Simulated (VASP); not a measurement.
# SrPt5 (P6/mmm) in VASP: a series of runs

SrPt5 is run at these levels: PBEsol; tasks: single point.

All numbers are computed with VASP 6.6.1; they aren't measurements. Logs are shortened: lines on timing, memory, paths and dates and some standing lists are left out, and cuts for length are marked.

**1. The cell of the first run**

Symmetry: P6/mmm, No. 191, hexagonal system. The conventional cell has a = 5.468 Å, b = 5.468 Å, c = 4.372 Å, α = 90.00°, β = 90.00°, γ = 120.00°. Within 4.2 Å of Sr (site symmetry 6/mmm) lie 18 Pt at 3.16 to 3.50 Å. Within 3.6 Å of Pt (site symmetry mmm) lie 8 Pt at 2.70 to 2.73 Å and 4 Sr at 3.50 Å. Pt (site symmetry -6m2) has 9 Pt at 2.70 to 3.16 Å and 3 Sr at 3.16 Å within 3.6 Å.

**2. Single point, PBEsol (18.87 Å³/atom)**

Input file INCAR:

```
PREC = Accurate
ENCUT = 520
EDIFF = 1E-7
ISMEAR = 0
SIGMA = 0.1
LREAL = False
LASPH = True
NELM = 80
ALGO = Fast
ISIF = 2
LWAVE = False
LCHARG = True
GGA = PS
LELF = True
LVHAR = True
NBANDS = 39
```

Input file KPOINTS:

```
regular mesh
0
Gamma
  12 12 8
```

Input file POSCAR:

```
SrPt5
1.0
    5.4677422025      0.0000000000      0.0000000000
   -2.7338711012      4.7352036487      0.0000000000
    0.0000000000      0.0000000000      4.3720452982
Sr Pt
1 5
Direct
    0.0000000000      0.0000000000      0.0000000000
    0.5000000000      0.0000000000      0.5000000000
    0.5000000000      0.5000000000      0.5000000000
    0.0000000000      0.5000000000      0.5000000000
    0.3333333333      0.6666666667      0.0000000000
    0.6666666667      0.3333333333      0.0000000000
```

Potentials or basis: VASP PAW PBE potentials, release 64 (Sr_sv, Pt).

On the command line:

```
$ cat potpaw_PBE.64/Sr_sv/POTCAR potpaw_PBE.64/Pt/POTCAR > POTCAR
$ mpirun -np 1 vasp_std > vasp.out
```

OUTCAR:

```text
PREC = Accurate
   ENCUT = 520
   EDIFF = 1E-7
   ISMEAR = 0
   LREAL = False
   LASPH = True
   NELM = 80
   ISIF = 2
   GGA = PS

 ion  position               nearest neighbor table
   1  0.000  0.000  0.000-   5 3.16   6 3.16   5 3.16   6 3.16   6 3.16   5 3.16   4 3.50   4 3.50
                             4 3.50   4 3.50   2 3.50   2 3.50   2 3.50   2 3.50   3 3.50   3 3.50
   2  0.500  0.000  0.500-   5 2.70   6 2.70   5 2.70   6 2.70   3 2.73   3 2.73   4 2.73   4 2.73
                             1 3.50   1 3.50   1 3.50   1 3.50
   3  0.500  0.500  0.500-   5 2.70   6 2.70   5 2.70   6 2.70   2 2.73   2 2.73   4 2.73   4 2.73
                             1 3.50   1 3.50   1 3.50   1 3.50
   4  0.000  0.500  0.500-   5 2.70   6 2.70   5 2.70   6 2.70   3 2.73   3 2.73   2 2.73   2 2.73
                             1 3.50   1 3.50   1 3.50   1 3.50
   5  0.333  0.667  0.000-   2 2.70   2 2.70   4 2.70   4 2.70   3 2.70   3 2.70   1 3.16   6 3.16
                             6 3.16   1 3.16   1 3.16   6 3.16
   6  0.667  0.333  0.000-   2 2.70   2 2.70   4 2.70   4 2.70   3 2.70   3 2.70   1 3.16   5 3.16
                             5 3.16   1 3.16   1 3.16   5 3.16

  LATTYP: Found a hexagonal cell.
 ALAT       =     5.4677422025
 C/A-ratio  =     0.7996070656

  Lattice vectors:

 A1 = (   5.4677422025,   0.0000000000,   0.0000000000)
 A2 = (  -2.7338711012,   4.7352036487,   0.0000000000)
 A3 = (   0.0000000000,   0.0000000000,   4.3720452982)

Analysis of symmetry for initial positions (statically):
=====================================================================
 Subroutine PRICEL returns:
 Original cell was already a primitive cell.

 Routine SETGRP: Setting up the symmetry group for a
 hexagonal supercell.

 Subroutine GETGRP returns: Found 24 space group operations
 (whereof 24 operations were pure point group operations)
 out of a pool of 24 trial point group operations.

The static configuration has the point symmetry D_6h.

Analysis of symmetry for dynamics (positions and initial velocities):
=====================================================================
 Subroutine PRICEL returns:
 Original cell was already a primitive cell.

 Routine SETGRP: Setting up the symmetry group for a
 hexagonal supercell.

 Subroutine GETGRP returns: Found 24 space group operations
 (whereof 24 operations were pure point group operations)
 out of a pool of 24 trial point group operations.

The dynamic configuration has the point symmetry D_6h.

 Subroutine INISYM returns: Found 24 space group operations
 (whereof 24 operations are pure point group operations),
 and found     1 'primitive' translations

----------------------------------------------------------------------------------------

                                     Primitive cell

  volume of cell :     113.1961

  direct lattice vectors                    reciprocal lattice vectors
     5.467742203  0.000000000  0.000000000     0.182890847  0.105592079  0.000000000
    -2.733871101  4.735203649  0.000000000     0.000000000  0.211184159  0.000000000
     0.000000000  0.000000000  4.372045298     0.000000000  0.000000000  0.228725901

  length of vectors
     5.467742203  5.467742202  4.372045298     0.211184159  0.211184159  0.228725901

  position of ions in fractional coordinates (direct lattice)
     0.000000000  0.000000000  0.000000000
     0.500000000  0.000000000  0.500000000
     0.500000000  0.500000000  0.500000000
     1.000000000  0.500000000  0.500000000
     0.333333333  0.666666667  0.000000000
     0.666666667  0.333333333  0.000000000

  ion indices of the primitive-cell ions
   primitive index   ion index
                 1           1
                 2           2
                 3           3
                 4           4
                 5           5
                 6           6

----------------------------------------------------------------------------------------

 KPOINTS: regular mesh

Automatic generation of k-mesh.
 Grid dimensions read from file:
 generate k-points for:   12   12    8

 Generating k-lattice:

  Cartesian coordinates                     Fractional coordinates (reciprocal lattice)
     0.015240904  0.008799340  0.000000000     0.083333333 -0.000000000  0.000000000
     0.000000000  0.017598680  0.000000000     0.000000000  0.083333333  0.000000000
     0.000000000  0.000000000  0.028590738     0.000000000  0.000000000  0.125000000

  Length of vectors
     0.017598680  0.017598680  0.028590738

  Shift w.r.t. Gamma in fractional coordinates (k-lattice)
     0.000000000  0.000000000  0.000000000

 Subroutine IBZKPT returns following result:
 ===========================================

 Found     95 irreducible k-points:

 Following reciprocal coordinates:
            Coordinates               Weight
  0.000000  0.000000  0.000000      1.000000
  0.083333  0.000000  0.000000      6.000000
  0.166667  0.000000  0.000000      6.000000
  0.250000  0.000000  0.000000      6.000000
  0.333333  0.000000  0.000000      6.000000
  0.416667  0.000000  0.000000      6.000000
[... 16 lines left out ...]
  0.250000  0.000000  0.125000     12.000000
  0.333333  0.000000  0.125000     12.000000
 [... further k-points ...]
   k-points           NKPTS =     95   k-points in BZ     NKDIM =     95   number of bands    NBANDS=     39
   number of dos      NEDOS =    301   number of ions     NIONS =      6
   total plane-waves  NPLWV =  63504
   dimension x,y,z NGX =    42 NGY =   42 NGZ =   36
   dimension x,y,z NGXF=    84 NGYF=   84 NGZF=   72
   ions per type =               1   5
   NGX,Y,Z   is equivalent  to a cutoff of  12.77, 12.77, 13.69 a.u.
   NGXF,Y,Z  is equivalent  to a cutoff of  25.54, 25.54, 27.38 a.u.
 SYSTEM =  unknown system
   PREC   = accura    normal or accurate (medium, high low for compatibility)
   ISTART =      0    job   : 0-new  1-cont  2-samecut
   ICHARG =      2    charge: 1-file 2-atom 10-const
   ISPIN  =      1    spin polarized calculation?
   LNONCOLLINEAR =      F non collinear calculations
   LSORBIT =      F    spin-orbit coupling
   LASPH  =      T    aspherical Exc in radial PAW
   ENCUT  =  520.0 eV  38.22 Ry    6.18 a.u.  10.17 10.17  8.13*2*pi/ulx,y,z
   NELM   =     80;   NELMIN=  2; NELMDL= -5     # of ELM steps
   EDIFF  = 0.1E-06   stopping-criterion for ELM
   LREAL  =      F    real-space projection
   EDIFFG = 0.1E-05   stopping-criterion for IOM
   NSW    =      0    number of steps for IOM
   IBRION =     -1    ionic relax: 0-MD 1-quasi-New 2-CG
   NFREE  =      0    steps in history (QN), initial steepest desc. (CG)
   ISIF   =      2    stress and relaxation
   ISYM   =      2    0-nonsym 1-usesym 2-fastsym
   POTIM  = 0.5000    time-step for ionic-motion
   TEBEG  =    0.0;   TEEND  =   0.0 temperature during run
   PSTRESS=    0.0 pullay stress
   NELECT =      60.0000    total number of electrons
   NUPDOWN=      -1.0000    fix difference up-down
   EMIN   =  10.00;   EMAX   =-10.00  energy-range for DOS
   EFERMI =   0.00;   METHOD = LEGACY
   ISMEAR =     0;   SIGMA  =   0.10  broadening in eV -4-tet -1-fermi 0-gaus
   EFERMI_NEDOS =   21; number of points for ismear=-14 and -15
   IALGO  =     68    algorithm
   IMIX   =      4    mixing-type and parameters
     AMIX     =   0.40;   BMIX     =  1.00
     AMIX_MAG =   1.60;   BMIX_MAG =  1.00
  volume/ion in A,a.u.               =      18.87       127.31
  Fermi-wavevector in a.u.,A,eV,Ry     =   1.324895  2.503689 23.882943  1.755347
  Thomas-Fermi vector in A             =   2.454396
   LORBIT       =      0    0 simple, 1 ext, 2 COOP (PROOUT), +10 PAW based schemes
   GGA     = PS    functional components
   LHFCALC =     F    Hartree Fock is set to
   AEXX    =    0.0000 exact exchange contribution
   IVDW    =     0    specifies the selected vdW correction
   LEPSILON=     F    determine dielectric tensor
   LRPA    =     F    only Hartree local field effects (RPA)
 non-spin polarized calculation
 RMM-DIIS sequential band-by-band and
 Gauss-broadening in eV      SIGMA  =   0.10
  energy-cutoff  :      520.00
  volume of cell :      113.20
 maximum number of plane-waves:      3084
 NGX is ok and might be reduce to    42
   NGX = 21   NGY = 21   NGZ = 17

 number of electron      60.0000007 magnetization

 Free energy of the ion-electron system (eV)
  ---------------------------------------------------
  ext. energy  EPLUGINS =         0.00000000
  ---------------------------------------------------
  free energy    TOTEN  =       -39.61951158 eV

  energy without entropy =      -39.59463779  energy(sigma->0) =      -39.60707468

 E-fermi :   7.5202     XC(G=0): -12.0255

 val. band max:        7.5178969839   @ k =   0.3333   0.0000   0.2500
 cond. band min:       7.5209565611   @ k =   0.2500   0.1667   0.5000
 fundamental gap:      0.0030595772
 Fermi energy:         7.5201711890

 k-point     1 :       0.0000    0.0000    0.0000
  band No.  band energies     occupation
      1     -26.5412      2.00000
      2      -8.6757      2.00000
      3      -8.6757      2.00000
      4      -8.6361      2.00000
      5      -1.4509      2.00000
      6       1.2082      2.00000
[... 31 lines left out ...]
     38      13.9097      0.00000
     39      13.9097      0.00000

 k-point     2 :       0.0833    0.0000    0.0000
  band No.  band energies     occupation
      1     -26.5411      2.00000
      2      -8.6790      2.00000
      3      -8.6756      2.00000
      4      -8.6365      2.00000
      5      -1.3924      2.00000
      6       1.2567      2.00000
[... 913 lines left out ...]
     38      13.8723      0.00000
     39      13.9455      0.00000

 k-point    24 :       0.3333    0.0000    0.1250
  band No.  band energies     occupation
      1     -26.5397      2.00000
      2      -8.7078      2.00000
      3      -8.6740      2.00000
      4      -8.6563      2.00000
      5      -0.4800      2.00000
      6       1.4414      2.00000
[... 31 lines left out ...]
     38      13.6445      0.00000
     39      14.1721      0.00000

 [... further k-points ...]

------------------------ aborting loop because EDIFF is reached ----------------------------------------

  FORCE on cell =-STRESS in cart. coord.  units (eV):
  Direction    XX          YY          ZZ          XY          YZ          ZX
  --------------------------------------------------------------------------------------
  -------------------------------------------------------------------------------------
  Total       -3.5330901     -3.5330901     -3.6811268     -0.0000000     -0.0000000     -0.0000000
  in kB      -50.0073620    -50.0073620    -52.1026740     -0.0000000     -0.0000000     -0.0000000
  external PRESSURE =     -50.7057993 kB  Pullay stress =       0.0000000 kB

 VOLUME and BASIS-vectors are now :
 -----------------------------------------------------------------------------
  energy-cutoff  :      520.00
  volume of cell :      113.20
      direct lattice vectors                 reciprocal lattice vectors
     5.467742203  0.000000000  0.000000000     0.182890847  0.105592079  0.000000000
    -2.733871101  4.735203649  0.000000000     0.000000000  0.211184159  0.000000000
     0.000000000  0.000000000  4.372045298     0.000000000  0.000000000  0.228725901

 POSITION                                       TOTAL-FORCE (eV/Angst)
 -----------------------------------------------------------------------------------
      0.00000      0.00000      0.00000         0.000000      0.000000      0.000000
      2.73387      0.00000      2.18602         0.000000      0.000000      0.000000
      1.36694      2.36760      2.18602         0.000000      0.000000      0.000000
     -1.36694      2.36760      2.18602         0.000000      0.000000      0.000000
     -0.00000      3.15680      0.00000        -0.000000      0.000000      0.000000
      2.73387      1.57840      0.00000         0.000000      0.000000      0.000000
 -----------------------------------------------------------------------------------
    total drift:                               -0.000000     -0.000000      0.000000

  FREE ENERGIE OF THE ION-ELECTRON SYSTEM (eV)
  ---------------------------------------------------
  free  energy   TOTEN  =       -39.6195115790 eV

  energy  without entropy=      -39.5946377875  energy(sigma->0) =      -39.60707468
```

Wall time 4.8 min (1 thread of Intel Xeon 6975P-C (Granite Rapids), shared host); peak memory 0.48 GiB.

Results:

- Free energy: -39.6195 eV
- Pressure: -5.1 GPa
- Band gap on the k mesh: zero (bands 30 and 31 overlap by 1.17 eV)

Caveat: the cell stands under tension; the PAW data sets were made with another functional, which shifts forces and pressure a little; spin-orbit coupling is left out, which moves the levels of the heavy elements.

(Part 1 of 2 ends here.)
